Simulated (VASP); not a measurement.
# Zr3P2 (R-3m) in VASP: notebook

The runs below take Zr3P2 through relaxation of cell and atoms, single point, with PBEsol.

Program: VASP 6.6.1. These are calculated values, not measurements. Logs are shortened: lines on timing, memory, paths and dates and some standing lists are left out, and cuts for length are marked.

### Step 1. The cell of the first run

The structure is trigonal, space group R-3m (No. 166). The conventional cell has a = 3.424 Å, b = 3.424 Å, c = 24.792 Å, α = 90.00°, β = 90.00°, γ = 120.00°. Within 3.2 Å of Zr (site symmetry 3m) lie 3 P at 2.43 Å. Within 3.2 Å of Zr (site symmetry -3m) lie 6 P at 2.41 Å. Within 3.2 Å of P (site symmetry 3m) lie 6 Zr at 2.41 to 2.43 Å.

### Step 2. Relaxation of cell and atoms, PBEsol

The input, INCAR:

```
ALGO = Normal ; EDIFF = 1E-6
EDIFFG = -0.05 ; ENCUT = 600
GGA = PS ; IBRION = 2
ISIF = 3 ; ISMEAR = 0
LASPH = True ; LCHARG = False
LREAL = False ; LWAVE = False
NELM = 60 ; NSW = 80
PREC = Accurate ; SIGMA = 0.1
```

The input, KPOINTS:

```
k-points
0
Gamma
  6 6 6
```

The input, POSCAR:

```
Zr3P2
1.0
    1.7117773606      0.9882951199      8.2638642889
   -1.7117773606      0.9882951199      8.2638642889
    0.0000000000     -1.9765902398      8.2638642889
Zr P
3 2
Direct
    0.7789751360      0.7789751360      0.7789751360
    0.2210248640      0.2210248640      0.2210248640
    0.0000000000      0.0000000000      0.0000000000
    0.6111305274      0.6111305274      0.6111305274
    0.3888694726      0.3888694726      0.3888694726
```

Potentials or basis: VASP PAW PBE potentials, release 64 (Zr_sv, P).

Command:

```
$ cat potpaw_PBE.64/Zr_sv/POTCAR potpaw_PBE.64/P/POTCAR > POTCAR
$ mpirun -np 1 vasp_std > vasp.out
```

OUTCAR:

```text
EDIFF = 1E-6
   EDIFFG = -0.05
   ENCUT = 600
   GGA = PS
   IBRION = 2
   ISIF = 3
   ISMEAR = 0
   LASPH = True
   LREAL = False
   NELM = 60
   NSW = 80
   PREC = Accurate

 ion  position               nearest neighbor table
   1  0.779  0.779  0.779-   5 2.43   5 2.43   5 2.43   2 3.34   2 3.34   2 3.34   3 3.41   3 3.41
                             3 3.41
   2  0.221  0.221  0.221-   4 2.43   4 2.43   4 2.43   1 3.34   1 3.34   1 3.34   3 3.41   3 3.41
                             3 3.41
   3  0.000  0.000  0.000-   4 2.41   5 2.41   4 2.41   4 2.41   5 2.41   5 2.41   2 3.41   1 3.41
                             2 3.41   1 3.41   2 3.41   1 3.41
   4  0.611  0.611  0.611-   3 2.41   3 2.41   3 2.41   2 2.43   2 2.43   2 2.43
   5  0.389  0.389  0.389-   3 2.41   3 2.41   3 2.41   1 2.43   1 2.43   1 2.43

  LATTYP: Found a trigonal (rhomboedric) cell.
 ALAT       =     8.4969619254
 COS(alpha) =     0.9188296894

  Lattice vectors:

 A1 = (   1.7117773606,   0.9882951199,   8.2638642889)
 A2 = (  -1.7117773606,   0.9882951199,   8.2638642889)
 A3 = (   0.0000000000,  -1.9765902398,   8.2638642889)

Analysis of symmetry for initial positions (statically):
=====================================================================
 Subroutine PRICEL returns:
 Original cell was already a primitive cell.

 Routine SETGRP: Setting up the symmetry group for a
 trigonal (rhombohedral) supercell.

 Subroutine GETGRP returns: Found 12 space group operations
 (whereof 12 operations were pure point group operations)
 out of a pool of 12 trial point group operations.

The static configuration has the point symmetry D_3d.

Analysis of symmetry for dynamics (positions and initial velocities):
=====================================================================
 Subroutine PRICEL returns:
 Original cell was already a primitive cell.

 Routine SETGRP: Setting up the symmetry group for a
 trigonal (rhombohedral) supercell.

 Subroutine GETGRP returns: Found 12 space group operations
 (whereof 12 operations were pure point group operations)
 out of a pool of 12 trial point group operations.

The dynamic configuration has the point symmetry D_3d.

 Subroutine INISYM returns: Found 12 space group operations
 (whereof 12 operations are pure point group operations),
 and found     1 'primitive' translations

----------------------------------------------------------------------------------------

                                     Primitive cell

  volume of cell :      83.8819

  direct lattice vectors                    reciprocal lattice vectors
     1.711777361  0.988295120  8.263864289     0.292094061  0.168640584  0.040336255
    -1.711777361  0.988295120  8.263864289    -0.292094061  0.168640584  0.040336255
     0.000000000 -1.976590240  8.263864289     0.000000000 -0.337281169  0.040336255

  length of vectors
     8.496961925  8.496961925  8.496961925     0.339684560  0.339684560  0.339684560

  position of ions in fractional coordinates (direct lattice)
     0.778975136  0.778975136  0.778975136
     0.221024864  0.221024864  0.221024864
     0.000000000  0.000000000  0.000000000
     0.611130527  0.611130527  0.611130527
     0.388869473  0.388869473  0.388869473

  ion indices of the primitive-cell ions
   primitive index   ion index
                 1           1
                 2           2
                 3           3
                 4           4
                 5           5

----------------------------------------------------------------------------------------

 KPOINTS: k-points

Automatic generation of k-mesh.
 Grid dimensions read from file:
 generate k-points for:    6    6    6

 Generating k-lattice:

  Cartesian coordinates                     Fractional coordinates (reciprocal lattice)
     0.048682343  0.028106764  0.006722709     0.166666667  0.000000000  0.000000000
    -0.048682343  0.028106764  0.006722709     0.000000000  0.166666667  0.000000000
     0.000000000 -0.056213528  0.006722709     0.000000000  0.000000000  0.166666667

  Length of vectors
     0.056614093  0.056614093  0.056614093

  Shift w.r.t. Gamma in fractional coordinates (k-lattice)
     0.000000000  0.000000000  0.000000000

 Subroutine IBZKPT returns following result:
 ===========================================

 Found     32 irreducible k-points:

 Following reciprocal coordinates:
            Coordinates               Weight
  0.000000  0.000000  0.000000      1.000000
  0.166667  0.000000  0.000000      6.000000
  0.333333  0.000000  0.000000      6.000000
  0.500000  0.000000  0.000000      3.000000
  0.166667  0.166667  0.000000      6.000000
  0.333333  0.166667  0.000000     12.000000
[... 16 lines left out ...]
  0.500000  0.500000  0.166667      6.000000
 -0.333333  0.500000  0.166667     12.000000
 [... further k-points ...]
   k-points           NKPTS =     32   k-points in BZ     NKDIM =     32   number of bands    NBANDS=     27
   number of dos      NEDOS =    301   number of ions     NIONS =      5
   total plane-waves  NPLWV = 343000
   dimension x,y,z NGX =    70 NGY =   70 NGZ =   70
   dimension x,y,z NGXF=   140 NGYF=  140 NGZF=  140
   ions per type =               3   2
   NGX,Y,Z   is equivalent  to a cutoff of  13.70, 13.70, 13.70 a.u.
   NGXF,Y,Z  is equivalent  to a cutoff of  27.39, 27.39, 27.39 a.u.
 SYSTEM =  unknown system
   PREC   = accura    normal or accurate (medium, high low for compatibility)
   ISTART =      0    job   : 0-new  1-cont  2-samecut
   ICHARG =      2    charge: 1-file 2-atom 10-const
   ISPIN  =      1    spin polarized calculation?
   LNONCOLLINEAR =      F non collinear calculations
   LSORBIT =      F    spin-orbit coupling
   LASPH  =      T    aspherical Exc in radial PAW
   ENCUT  =  600.0 eV  44.10 Ry    6.64 a.u.  16.97 16.97 16.97*2*pi/ulx,y,z
   NELM   =     60;   NELMIN=  2; NELMDL= -5     # of ELM steps
   EDIFF  = 0.1E-05   stopping-criterion for ELM
   LREAL  =      F    real-space projection
   EDIFFG = -.5E-01   stopping-criterion for IOM
   NSW    =     80    number of steps for IOM
   IBRION =      2    ionic relax: 0-MD 1-quasi-New 2-CG
   NFREE  =      1    steps in history (QN), initial steepest desc. (CG)
   ISIF   =      3    stress and relaxation
   ISYM   =      2    0-nonsym 1-usesym 2-fastsym
   POTIM  = 0.5000    time-step for ionic-motion
   TEBEG  =    0.0;   TEEND  =   0.0 temperature during run
   PSTRESS=    0.0 pullay stress
   NELECT =      46.0000    total number of electrons
   NUPDOWN=      -1.0000    fix difference up-down
   EMIN   =  10.00;   EMAX   =-10.00  energy-range for DOS
   EFERMI =   0.00;   METHOD = LEGACY
   ISMEAR =     0;   SIGMA  =   0.10  broadening in eV -4-tet -1-fermi 0-gaus
   EFERMI_NEDOS =   21; number of points for ismear=-14 and -15
   IALGO  =     38    algorithm
   IMIX   =      4    mixing-type and parameters
     AMIX     =   0.40;   BMIX     =  1.00
     AMIX_MAG =   1.60;   BMIX_MAG =  1.00
  volume/ion in A,a.u.               =      16.78       113.21
  Fermi-wavevector in a.u.,A,eV,Ry     =   1.340000  2.532232 24.430605  1.795599
  Thomas-Fermi vector in A             =   2.468347
   LORBIT       =      0    0 simple, 1 ext, 2 COOP (PROOUT), +10 PAW based schemes
   GGA     = PS    functional components
   LHFCALC =     F    Hartree Fock is set to
   AEXX    =    0.0000 exact exchange contribution
   IVDW    =     0    specifies the selected vdW correction
   LEPSILON=     F    determine dielectric tensor
   LRPA    =     F    only Hartree local field effects (RPA)
 conjugate gradient relaxation of ions
 non-spin polarized calculation
 Gauss-broadening in eV      SIGMA  =   0.10
  energy-cutoff  :      600.00
  volume of cell :       83.88
 maximum number of plane-waves:      2820
 NGX is ok and might be reduce to    70
   NGX = 33   NGY = 33   NGZ = 33

--------------------------------------- Ionic step        1  -------------------------------------------

 number of electron      46.0000000 magnetization

 Free energy of the ion-electron system (eV)
  ---------------------------------------------------
  ext. energy  EPLUGINS =         0.00000000
  ---------------------------------------------------
  free energy    TOTEN  =       -43.01195903 eV

  energy without entropy =      -43.00194024  energy(sigma->0) =      -43.00694963

 E-fermi :  10.8712     XC(G=0): -11.9170

 val. band max:       10.8676791301   @ k =  -0.3333  -0.3333   0.1667
 cond. band min:      10.8988141023   @ k =   0.5000   0.5000   0.0000
 fundamental gap:      0.0311349722
 Fermi energy:        10.8712151640

 k-point     1 :       0.0000    0.0000    0.0000
  band No.  band energies     occupation
      1     -37.5499      2.00000
      2     -37.4860      2.00000
      3     -37.4832      2.00000
      4     -16.1435      2.00000
      5     -15.9331      2.00000
      6     -15.6300      2.00000
[... 709 lines left out ...]
     26      13.4499      0.00000
     27      13.8742      0.00000

 [... further k-points ...]
[... 5 lines left out ...]
  --------------------------------------------------------------------------------------
  -------------------------------------------------------------------------------------
  Total       17.0306813     17.0306813     15.2321884      0.0000000      0.0000000      0.0000000
  in kB      325.2926482    325.2926482    290.9407327      0.0000000      0.0000000      0.0000000
  external PRESSURE =     313.8420097 kB  Pullay stress =       0.0000000 kB
[... 24 lines left out ...]
  energy  without entropy=      -43.0019402406  energy(sigma->0) =      -43.00694963

--------------------------------------- Ionic step        2  -------------------------------------------

 number of electron      45.9999999 magnetization

 E-fermi :   6.1607     XC(G=0):  -9.9843

 val. band max:        6.1477506010   @ k =   0.3333   0.3333   0.3333
 cond. band min:       6.1663858782   @ k =  -0.3333   0.1667   0.1667
 fundamental gap:      0.0186352772
 Fermi energy:         6.1606982395

 k-point     1 :       0.0000    0.0000    0.0000
  band No.  band energies     occupation
      1     -43.8260      2.00000
      2     -43.5227      2.00000
      3     -43.5105      2.00000
      4     -21.8052      2.00000
      5     -21.7854      2.00000
      6     -21.7854      2.00000
[... 709 lines left out ...]
     26       7.5863      0.00000
     27       7.7086      0.00000

 [... further k-points ...]
[... 5 lines left out ...]
  --------------------------------------------------------------------------------------
  -------------------------------------------------------------------------------------
  Total      -17.1849545    -17.1849545    -18.1411580      0.0000000      0.0000000      0.0000000
  in kB     -211.1026677   -211.1026676   -222.8488199      0.0000000      0.0000000      0.0000000
  external PRESSURE =    -215.0180517 kB  Pullay stress =       0.0000000 kB
[... 59 lines left out ...]
  FREE ENERGIE OF THE ION-ELECTRON SYSTEM (eV)
  ---------------------------------------------------
  free  energy   TOTEN  =       -44.4874672399 eV

  energy  without entropy=      -44.4783629079  energy(sigma->0) =      -44.48291507

[... ionic steps 4 to 9 ...]

--------------------------------------- Ionic step       10  -------------------------------------------

 number of electron      46.0000000 magnetization

------------------------ aborting loop because EDIFF is reached ----------------------------------------

  FORCE on cell =-STRESS in cart. coord.  units (eV):
  Direction    XX          YY          ZZ          XY          YZ          ZX
  --------------------------------------------------------------------------------------
  -------------------------------------------------------------------------------------
  Total        0.0436759      0.0436759      0.8050091      0.0000000     -0.0000000      0.0000000
  in kB        0.7268535      0.7268535     13.3969534      0.0000000     -0.0000000      0.0000000
  external PRESSURE =       4.9502201 kB  Pullay stress =       0.0000000 kB
[... 63 lines left out ...]
  energy  without entropy=      -44.6608075171  energy(sigma->0) =      -44.66457387

--------------------------------------- Ionic step       12  -------------------------------------------

 number of electron      46.0000000 magnetization

 Free energy of the ion-electron system (eV)
  ---------------------------------------------------
  ext. energy  EPLUGINS =         0.00000000
  ---------------------------------------------------
  free energy    TOTEN  =       -44.67106861 eV

  energy without entropy =      -44.66367940  energy(sigma->0) =      -44.66737400

 E-fermi :   9.2312     XC(G=0): -11.2991

 val. band max:        9.1878549917   @ k =   0.5000   0.5000   0.5000
 cond. band min:       9.2408794257   @ k =  -0.3333   0.3333   0.3333
 fundamental gap:      0.0530244340
 Fermi energy:         9.2311880693

 k-point     1 :       0.0000    0.0000    0.0000
  band No.  band energies     occupation
      1     -39.8622      2.00000
      2     -39.5014      2.00000
      3     -39.4416      2.00000
      4     -18.0777      2.00000
      5     -17.8705      2.00000
      6     -17.8705      2.00000
[... 709 lines left out ...]
     26      11.2550      0.00000
     27      11.4801      0.00000

 [... further k-points ...]
[... 5 lines left out ...]
  --------------------------------------------------------------------------------------
  -------------------------------------------------------------------------------------
  Total       -0.0956753     -0.0956753      0.0795661     -0.0000000      0.0000000      0.0000000
  in kB       -1.5862838     -1.5862838      1.3191944     -0.0000000      0.0000000      0.0000000
  external PRESSURE =      -0.6177911 kB  Pullay stress =       0.0000000 kB
[... 20 lines left out ...]
  FREE ENERGIE OF THE ION-ELECTRON SYSTEM (eV)
  ---------------------------------------------------
  free  energy   TOTEN  =       -44.6710686082 eV

  energy  without entropy=      -44.6636794017  energy(sigma->0) =      -44.66737400

 reached required accuracy - stopping structural energy minimisation
```

Run time: 65 min. Hardware: 1 thread of Intel Xeon Platinum 8375C at 2.90GHz (Ice Lake), shared host; peak memory 0.8 GiB.

What came out:

* Free energy: -44.6711 eV
* Relaxed volume: 19.33 Å³/atom
* Relaxed cell: a = 8.809 Å, b = 8.809 Å, c = 8.809 Å, α = 23.65°, β = 23.65°, γ = 23.65°
* Space group after relaxing (to 0.1 Å): R-3m (No. 166)
* Energy gained by relaxing: 331.8 meV/atom
* Ionic steps: 12
* Pressure after relaxing: -0.1 GPa
* Largest force after relaxing: 0.044 eV/Å
* Band gap on the k mesh: zero (bands 23 and 24 overlap by 0.29 eV)

Forces in eV/Å, atoms in the order of the input:
```
Zr   0.000  0.000 -0.044
Zr   0.000  0.000  0.044
Zr   0.000  0.000  0.000
P    0.000  0.000 -0.011
P    0.000  0.000  0.011
```

Stress tensor (GPa, compression positive):
```
-0.16  0.00  0.00
 0.00 -0.16  0.00
 0.00  0.00  0.13
```

Step by step:
```
step  energy change (eV)  largest force (eV/Å)  pressure (GPa)  volume (Å³)
   1              0.0000                2.4551           31.38        83.88
   2              1.2551                0.8004          -21.50       130.43
   3             -1.4755                0.9972           -2.98       100.51
   4             -1.4846                1.0368           -1.43        99.33
   5             -1.4849                1.0477           -0.99        99.01
   6             -1.5846                0.5063           -0.39        98.13
   7             -1.6309                0.5046            0.66        96.98
   8             -1.6466                0.1060           -1.31        97.93
   9             -1.6468                0.1303           -1.12        97.83
  10             -1.6562                0.0361            0.50        96.27
  11             -1.6564                0.0119            0.30        96.47
  12             -1.6591                0.0438           -0.06        96.63
```

Final structure:
```xyz
5
Lattice="1.8054 1.0423 8.5585 -1.8054 1.0423 8.5585 0.0000 -2.0847 8.5585" Properties=species:S:1:pos:R:3 pbc="T T T"
Zr    0.0000    0.0000   20.1589
Zr    0.0000    0.0000    5.5167
Zr    0.0000    2.0847   17.1171
P     0.0000    0.0000   15.5478
P     0.0000    0.0000   10.1279
```

Caveat: the volume moved by over 15 % at a fixed basis, so the end points are rough; the PAW data sets were made with another functional, which shifts forces and pressure a little; the relaxation stopped at a loose force limit of 0.05 eV/Å, so its end isn't a converged minimum.

### Step 3. Single point, PBEsol

This run uses another cell than the first one, of 19.30 Å³/atom.

The input, INCAR:

```
SYSTEM = Zr3P2
PREC     = Accurate       ! precision mode
ENCUT    = 520            ! plane-wave cutoff, eV
EDIFF    = 1E-6           ! SCF threshold, eV
ISMEAR   = 0              ! smearing method
SIGMA    = 0.1            ! smearing width, eV
LREAL    = .False.        ! projectors in reciprocal space
LASPH    = .True.         ! aspherical terms in the spheres
NELM     = 100            ! most SCF steps
ALGO     = Normal         ! electronic algorithm
ISIF     = 2              ! what is computed and relaxed
LWAVE    = .False.        ! write WAVECAR
LCHARG   = .False.        ! write CHGCAR
GGA      = PS             ! functional
NBANDS   = 31             ! bands
```

The input, KPOINTS:

```
regular mesh
0
Gamma
  12 12 12
  0 0 0
```

The input, POSCAR:

```
Zr3P2
1.0
    1.8056520350      1.0424936885      8.5435015887
   -1.8056520350      1.0424936885      8.5435015887
    0.0000000000     -2.0849873770      8.5435015887
Zr P
3 2
Direct
    0.7850990997      0.7850990997      0.7850990997
    0.2149009003      0.2149009003      0.2149009003
    0.0000000000      0.0000000000      0.0000000000
    0.6055317133      0.6055317133      0.6055317133
    0.3944682867      0.3944682867      0.3944682867
```

Potentials or basis: VASP PAW PBE potentials, release 64 (Zr_sv, P).

Command:

```
$ cat potpaw_PBE.64/Zr_sv/POTCAR potpaw_PBE.64/P/POTCAR > POTCAR
$ mpirun -np 1 vasp_std > vasp.out
```

Wall time 43 min (1 thread of Intel Xeon Platinum 8375C at 2.90GHz (Ice Lake), shared host); peak memory 0.96 GiB.

Results (log left out):

| Quantity | Value |
| --- | --- |
| Free energy | -44.6519 eV |
| Pressure | 0.2 GPa |
| Largest force | 0.021 eV/Å |
| Band gap on the k mesh | zero (bands 23 and 24 overlap by 0.40 eV) |

Forces in eV/Å, atoms in the order of the input:
```
Zr   0.000  0.000  0.021
Zr   0.000  0.000 -0.021
Zr   0.000  0.000  0.000
P    0.000  0.000  0.012
P    0.000  0.000 -0.012
```

Levels at points of the mesh, in eV from the Fermi level:
```csv
k point,band 19,band 20,band 21,band 22,band 23,band 24,band 25,band 26,band 27,band 28
"(0.00, 0.00, 0.00)",-1.80,-1.80,-1.50,0.05,0.05,0.24,0.24,0.25,1.00,1.00
"(0.50, 0.00, 0.00)",-3.47,-2.26,-2.10,-0.68,-0.23,0.04,1.03,2.48,2.83,3.24
"(0.50, 0.50, 0.00)",-3.30,-2.57,-2.48,-0.77,0.23,0.68,1.42,2.17,2.21,2.89
"(0.50, 0.50, 0.50)",-2.05,-2.05,-1.10,-0.23,-0.23,-0.02,0.91,0.91,1.67,1.67
```

Caveat: the PAW data sets were made with another functional, which shifts forces and pressure a little.

The gap in the log of VASP goes by the Fermi energy; the results here count the filled bands.